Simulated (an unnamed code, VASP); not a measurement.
# ZrO2: VASP beside the unnamed code

Wanted: the spread between two codes on one cell, functional and k mesh. The cell is taken from a series of runs on this material, whose earlier steps may have relaxed, scaled, displaced or heated it; both programs get it as it stands.

Program: the unnamed code. Level of theory: plane waves, with VASP 6.6.1 beside it; PBEsol. Results are calculated unless marked as measured.

## (1) Set-up

It takes space group P4_2/nmc (No. 137, tetragonal). Conventional cell: a = 3.584 Å, b = 3.584 Å, c = 5.179 Å, α = 90.00°, β = 90.00°, γ = 90.00°. Zr has 8 O at 2.07 to 2.37 Å nearest. O has 4 Zr at 2.07 to 2.37 Å nearest. Farther neighbours and most contacts between anions are not listed.

As a file:

```cif
data_structure
_symmetry_space_group_name_H-M 'P 1'
_symmetry_Int_Tables_number 1
_cell_length_a 3.5844
_cell_length_b 3.5844
_cell_length_c 5.1788
_cell_angle_alpha 90.000
_cell_angle_beta 90.000
_cell_angle_gamma 90.000
_cell_volume 66.54
loop_
_atom_site_label
_atom_site_type_symbol
_atom_site_fract_x
_atom_site_fract_y
_atom_site_fract_z
_atom_site_occupancy
Zr1 Zr 0.00000 0.00000 0.00000 1
Zr2 Zr 0.50000 0.50000 0.50000 1
O3 O 0.00000 0.50000 0.20123 1
O4 O 0.00000 0.50000 0.70123 1
O5 O 0.50000 0.00000 0.29877 1
O6 O 0.50000 0.00000 0.79877 1
```

## (2) VASP: relaxation of cell and atoms, PBEsol, pair 1

The relaxed volume is the usual yardstick between codes: in a stiff, nearly cubic crystal its relative difference is about their pressure difference at one cell divided by the bulk modulus.

Lines of VASP's logs that name or quote its potential files are left out.

INCAR reads:

```
SYSTEM = ZrO2
PREC = Accurate
ENCUT = 600
EDIFF = 1E-07
NELM = 120
ISMEAR = 0
SIGMA = 0.01
LREAL = .FALSE.
ALGO = Normal
GGA = PS
NBANDS = 30
LASPH = .TRUE.
LORBIT = 11
LWAVE = .FALSE.
LCHARG = .FALSE.
ISIF = 3
IBRION = 2
NSW = 80
EDIFFG = -0.005
GGA_COMPAT = .FALSE.
NELMIN = 4
EFERMI = MIDGAP
KPAR = 2
```

POSCAR reads:

```
ZrO2
1.0
    3.5844280000      0.0000000000      0.0000000000
    0.0000000000      3.5844280000      0.0000000000
    0.0000000000      0.0000000000      5.1787550000
Zr O
2 4
Direct
    0.0000000000      0.0000000000      0.0000000000
    0.5000000000      0.5000000000      0.4999999035
    0.0000000000      0.5000000000      0.2012315701
    0.0000000000      0.5000000000      0.7012314736
    0.5000000000      0.0000000000      0.2987685264
    0.5000000000      0.0000000000      0.7987684299
```

KPOINTS reads:

```
Automatic mesh
0
Gamma
6 6 4
0 0 0
```

Potentials, in the order of the species: Zr_sv and O (PBE family, release 64).

Started as:

```sh
mpirun -np 2 vasp_std
```

Numbers of over 12 decimals in the logs are rounded to 6 here.

The log of the run:

```text
[banner, memory and clock lines left out]
running    2 mpi-ranks, on    1 nodes
 distrk:  each k-point on    1 cores,    2 groups
 distr:  one band on    1 cores,    1 groups

 POSCAR found type information on POSCAR ZrO
 POSCAR found :  2 types and       6 ions
|                                                                             |
|               ----> ADVICE to this user running VASP <----                  |
|                                                                             |
|     You enforced a specific xc type in the INCAR file but a different       |
|     [... a line on the potential file left out ...]
|     I HOPE YOU KNOW WHAT YOU ARE DOING!                                     |
|                                                                             |

 LDA part: xc-table for (Slater+PW92), standard interpolation
 POSCAR, INCAR and KPOINTS ok, starting setup
 FFT: planning ... GRIDC
 FFT: planning ... GRID_SOFT
 FFT: planning ... GRID
 WAVECAR not read
 entering main loop
       N       E                     dE             d eps       ncg     rms          rms(c)
DAV:   1     0.481561197882E+03    0.48156E+03   -0.30251E+04  1800   0.184E+03
DAV:   2    -0.378373169897E+02   -0.51940E+03   -0.49973E+03  2322   0.462E+02
DAV:   3    -0.695682118512E+02   -0.31731E+02   -0.31579E+02  2644   0.110E+02
DAV:   4    -0.711769122439E+02   -0.16087E+01   -0.16067E+01  2678   0.198E+01
DAV:   5    -0.712129390684E+02   -0.36027E-01   -0.36023E-01  2312   0.255E+00    0.376E+01
DAV:   6    -0.600460784936E+02    0.11167E+02   -0.58075E+01  2134   0.482E+01    0.163E+01
DAV:   7    -0.600372024025E+02    0.88761E-02   -0.40476E+00  2564   0.118E+01    0.902E+00
DAV:   8    -0.599868775201E+02    0.50325E-01   -0.39041E-01  2184   0.455E+00    0.829E-01
DAV:   9    -0.599824763727E+02    0.44011E-02   -0.80142E-02  2278   0.150E+00    0.523E-01
DAV:  10    -0.599825906510E+02   -0.11428E-03   -0.19548E-02  2114   0.106E+00    0.282E-01
DAV:  11    -0.599824487064E+02    0.14194E-03   -0.35921E-03  2120   0.435E-01    0.157E-01
DAV:  12    -0.599823601878E+02    0.88519E-04   -0.40417E-04  2092   0.140E-01    0.174E-02
DAV:  13    -0.599823634961E+02   -0.33083E-05   -0.39911E-05  2522   0.396E-02    0.125E-02
DAV:  14    -0.599823635752E+02   -0.79110E-07   -0.79182E-07  2058   0.544E-03
   1 F= -.59982364E+02 E0= -.59982364E+02  d E =-.599824E+02
[... from here on, the cycles between the ionic steps are left out ...]
   2 F= -.59982309E+02 E0= -.59982309E+02  d E =0.548145E-04
   3 F= -.59982494E+02 E0= -.59982494E+02  d E =-.130631E-03
   4 F= -.59982578E+02 E0= -.59982578E+02  d E =-.835793E-04
   5 F= -.59982731E+02 E0= -.59982731E+02  d E =-.236489E-03
   6 F= -.59982598E+02 E0= -.59982598E+02  d E =-.103959E-03
   7 F= -.59982752E+02 E0= -.59982752E+02  d E =-.258100E-03
   8 F= -.59982767E+02 E0= -.59982767E+02  d E =-.142281E-04
 trial-energy change:   -0.000014  1 .order   -0.000015   -0.000113    0.000082
 step:   0.9668(harm=  0.9821)  dis= 0.00102  next Energy=   -59.982784 (dE=-0.320E-04)
 bond charge predicted
       N       E                     dE             d eps       ncg     rms          rms(c)
DAV:   1    -0.599827808813E+02   -0.14354E-04   -0.14640E-02  1800   0.798E-01    0.376E-02
DAV:   2    -0.599827906202E+02   -0.97390E-05   -0.23492E-04  2158   0.907E-02    0.219E-02
DAV:   3    -0.599827848080E+02    0.58123E-05   -0.13165E-05  2308   0.257E-02    0.606E-03
DAV:   4    -0.599827846175E+02    0.19044E-06   -0.12958E-06  2150   0.779E-03    0.228E-03
DAV:   5    -0.599827845857E+02    0.31775E-07   -0.44981E-08  1218   0.163E-03
   9 F= -.59982785E+02 E0= -.59982785E+02  d E =-.322801E-04
 curvature:  -0.89 expect dE=-0.721E-06 dE for cont linesearch -0.164E-08
 trial: gam= 0.00547 g(F)=  0.961E-08 g(S)=  0.797E-06 ort = 0.471E-06 (trialstep = 0.155E+01)
 search vector abs. value=  0.815E-06
 reached required accuracy - stopping structural energy minimisation
```

From OUTCAR (step 2):

```text
ion  position               nearest neighbor table
   1  0.000  0.000  0.000-   3 2.07   6 2.07   3 2.07   6 2.07   4 2.37   4 2.37   5 2.37   5 2.37
                             2 3.62   2 3.62   2 3.62   2 3.62   2 3.62   2 3.62   2 3.62   2 3.62
   2  0.500  0.500  0.500-   5 2.07   5 2.07   4 2.07   4 2.07   3 2.37   3 2.37   6 2.37   6 2.37
                             1 3.62   1 3.62   1 3.62   1 3.62   1 3.62   1 3.62   1 3.62   1 3.62
   3  0.000  0.500  0.201-   1 2.07   1 2.07   2 2.37   2 2.37
   4  0.000  0.500  0.701-   2 2.07   2 2.07   1 2.37   1 2.37
   5  0.500  0.000  0.299-   2 2.07   2 2.07   1 2.37   1 2.37
   6  0.500  0.000  0.799-   1 2.07   1 2.07   2 2.37   2 2.37

  LATTYP: Found a simple tetragonal cell.
 ALAT       =     3.5844280000
 C/A-ratio  =     1.4447925862

 Subroutine GETGRP returns: Found 16 space group operations
 (whereof  8 operations were pure point group operations)

The static configuration has the point symmetry D_2d.
 The point group associated with its full space group is D_4h.

 Found     30 irreducible k-points:

   k-points           NKPTS =     30   k-points in BZ     NKDIM =     30   number of bands    NBANDS=     30

   dimension x,y,z NGX =    30 NGY =   30 NGZ =   42
   dimension x,y,z NGXF=    60 NGYF=   60 NGZF=   84

   ENCUT  =  600.0 eV  44.10 Ry    6.64 a.u.   7.16  7.16 10.34*2*pi/ulx,y,z

   NELECT =      48.0000    total number of electrons

 k-points in reciprocal lattice and weights: Automatic mesh
   0.00000000  0.00000000  0.00000000       0.007
   0.16666667  0.00000000  0.00000000       0.028
   0.33333333  0.00000000  0.00000000       0.028
   0.50000000  0.00000000  0.00000000       0.014
   0.16666667  0.16666667  0.00000000       0.028
   0.33333333  0.16666667  0.00000000       0.056
   0.50000000  0.16666667  0.00000000       0.028
   0.33333333  0.33333333  0.00000000       0.028
   0.50000000  0.33333333  0.00000000       0.028
[...]
0.50000000  0.33333333  0.50000000       0.028
   0.50000000  0.50000000  0.50000000       0.007

 average (electrostatic) potential at core
       1 -75.5906       2 -75.5907       3 -66.8122       4 -66.8122       5 -66.8122
       6 -66.8122

 E-fermi :   8.3677

 k-point     1 :       0.0000    0.0000    0.0000
  band No.  band energies     occupation
    ...
     20       5.1032      2.00000
     21       5.7986      2.00000
     22       6.2621      2.00000
     23       6.2698      2.00000
     24       6.2698      2.00000
     25      10.3660      0.00000
     26      10.8699      0.00000
     27      11.5130      0.00000
     28      11.6638      0.00000
     29      13.0325      0.00000
    ...

 k-point     2 :       0.1667    0.0000    0.0000
  band No.  band energies     occupation
    ...
     20       4.9874      2.00000
     21       5.7101      2.00000
     22       5.7601      2.00000
     23       6.1883      2.00000
     24       6.3208      2.00000
     25      10.8227      0.00000
     26      11.0339      0.00000
     27      11.3698      0.00000
     28      11.6912      0.00000
     29      13.1897      0.00000
    ...

 k-point     3 :       0.3333    0.0000    0.0000
  band No.  band energies     occupation
    ...
     20       4.4339      2.00000
     21       4.8769      2.00000
     22       5.5820      2.00000
     23       6.1372      2.00000
     24       6.3638      2.00000
     25      10.9670      0.00000
     26      11.0156      0.00000
     27      11.4905      0.00000
     28      11.7618      0.00000
     29      13.1034      0.00000
    ...

  Total       -0.0066238     -0.0066238     -0.0033669      0.0000000      0.0000000      0.0000000
  in kB       -0.1595370     -0.1595370     -0.0810941      0.0000000      0.0000000      0.0000000
  external PRESSURE =      -0.1333894 kB  Pullay stress =       0.0000000 kB

  energy-cutoff  :      600.00
  volume of cell :       66.52
      direct lattice vectors                 reciprocal lattice vectors
     3.585888795  0.000000000 -0.000000000     0.278870890  0.000000000  0.000000000
     0.000000000  3.585888795  0.000000000     0.000000000  0.278870890  0.000000000
    -0.000000000  0.000000000  5.173244012     0.000000000  0.000000000  0.193302307

 POSITION                                       TOTAL-FORCE (eV/Angst)
 -----------------------------------------------------------------------------------
     -0.00000      0.00000      0.00000        -0.000000     -0.000000      0.000000
      1.79294      1.79294      2.58662        -0.000000      0.000000      0.000000
      3.58589      1.79294      1.04831         0.000000     -0.000000     -0.000223
      3.58589      1.79294      3.63493         0.000000     -0.000000     -0.000223
      1.79294      0.00000      1.53832        -0.000000      0.000000      0.000223
      1.79294      0.00000      4.12494        -0.000000      0.000000      0.000223
 -----------------------------------------------------------------------------------
    total drift:                                0.000000      0.000000      0.000809

  FREE ENERGIE OF THE ION-ELECTRON SYSTEM (eV)
  ---------------------------------------------------
  free  energy   TOTEN  =       -59.9827845857 eV

  energy  without entropy=      -59.9827845857  energy(sigma->0) =      -59.98278459

 reached required accuracy - stopping structural energy minimisation

 total charge
# of ion       s       p       d       tot
------------------------------------------
    1        2.182   6.052   1.399   9.633
    2        2.182   6.052   1.399   9.633
    3        1.557   3.522   0.000   5.079
    4        1.557   3.522   0.000   5.079
    5        1.557   3.522   0.000   5.079
    6        1.557   3.522   0.000   5.079
--------------------------------------------------
tot         10.592  26.192   2.799  39.583

[... 3 further parts left out ...]
```

CONTCAR:

```
ZrO2
   1.00000000000000
     3.5858887954154590    0.0000000000000000   -0.0000000000000000
     0.0000000000000000    3.5858887954154590    0.0000000000000000
    -0.0000000000000000    0.0000000000000000    5.1732440118105574
  Zr              O
     2     4
Direct
     0.0000000000000000    0.0000000000000000    0.0000000000000000
     0.5000000000000000    0.5000000000000000    0.4999999034999973
     1.0000000000000000    0.5000000000000000    0.2026397929134474
     1.0000000000000000    0.5000000000000000    0.7026396964134517
     0.5000000000000000    0.0000000000000000    0.2973603035865552
     0.5000000000000000    0.0000000000000000    0.7973602070865528
```

The run keeps the 16 symmetry operations of its start, so it cannot find a distortion of lower symmetry.

(Continued in part 2 of 2.)

[Lines on the potential files, build, host, timing and source positions are cut from VASP's logs without a mark.]

[Logs are printed without paths, hosts, clocks, repeated set-up lines and the standing remarks that a program may print on its own settings, such as how far it seeks lower states.]

[Hosts, paths, dates, database ids (printed as entryN), source tags and the programs' standing remarks are cut or masked in the printed files.]

[VASP runs that did not converge can be left out without a line of their own.]
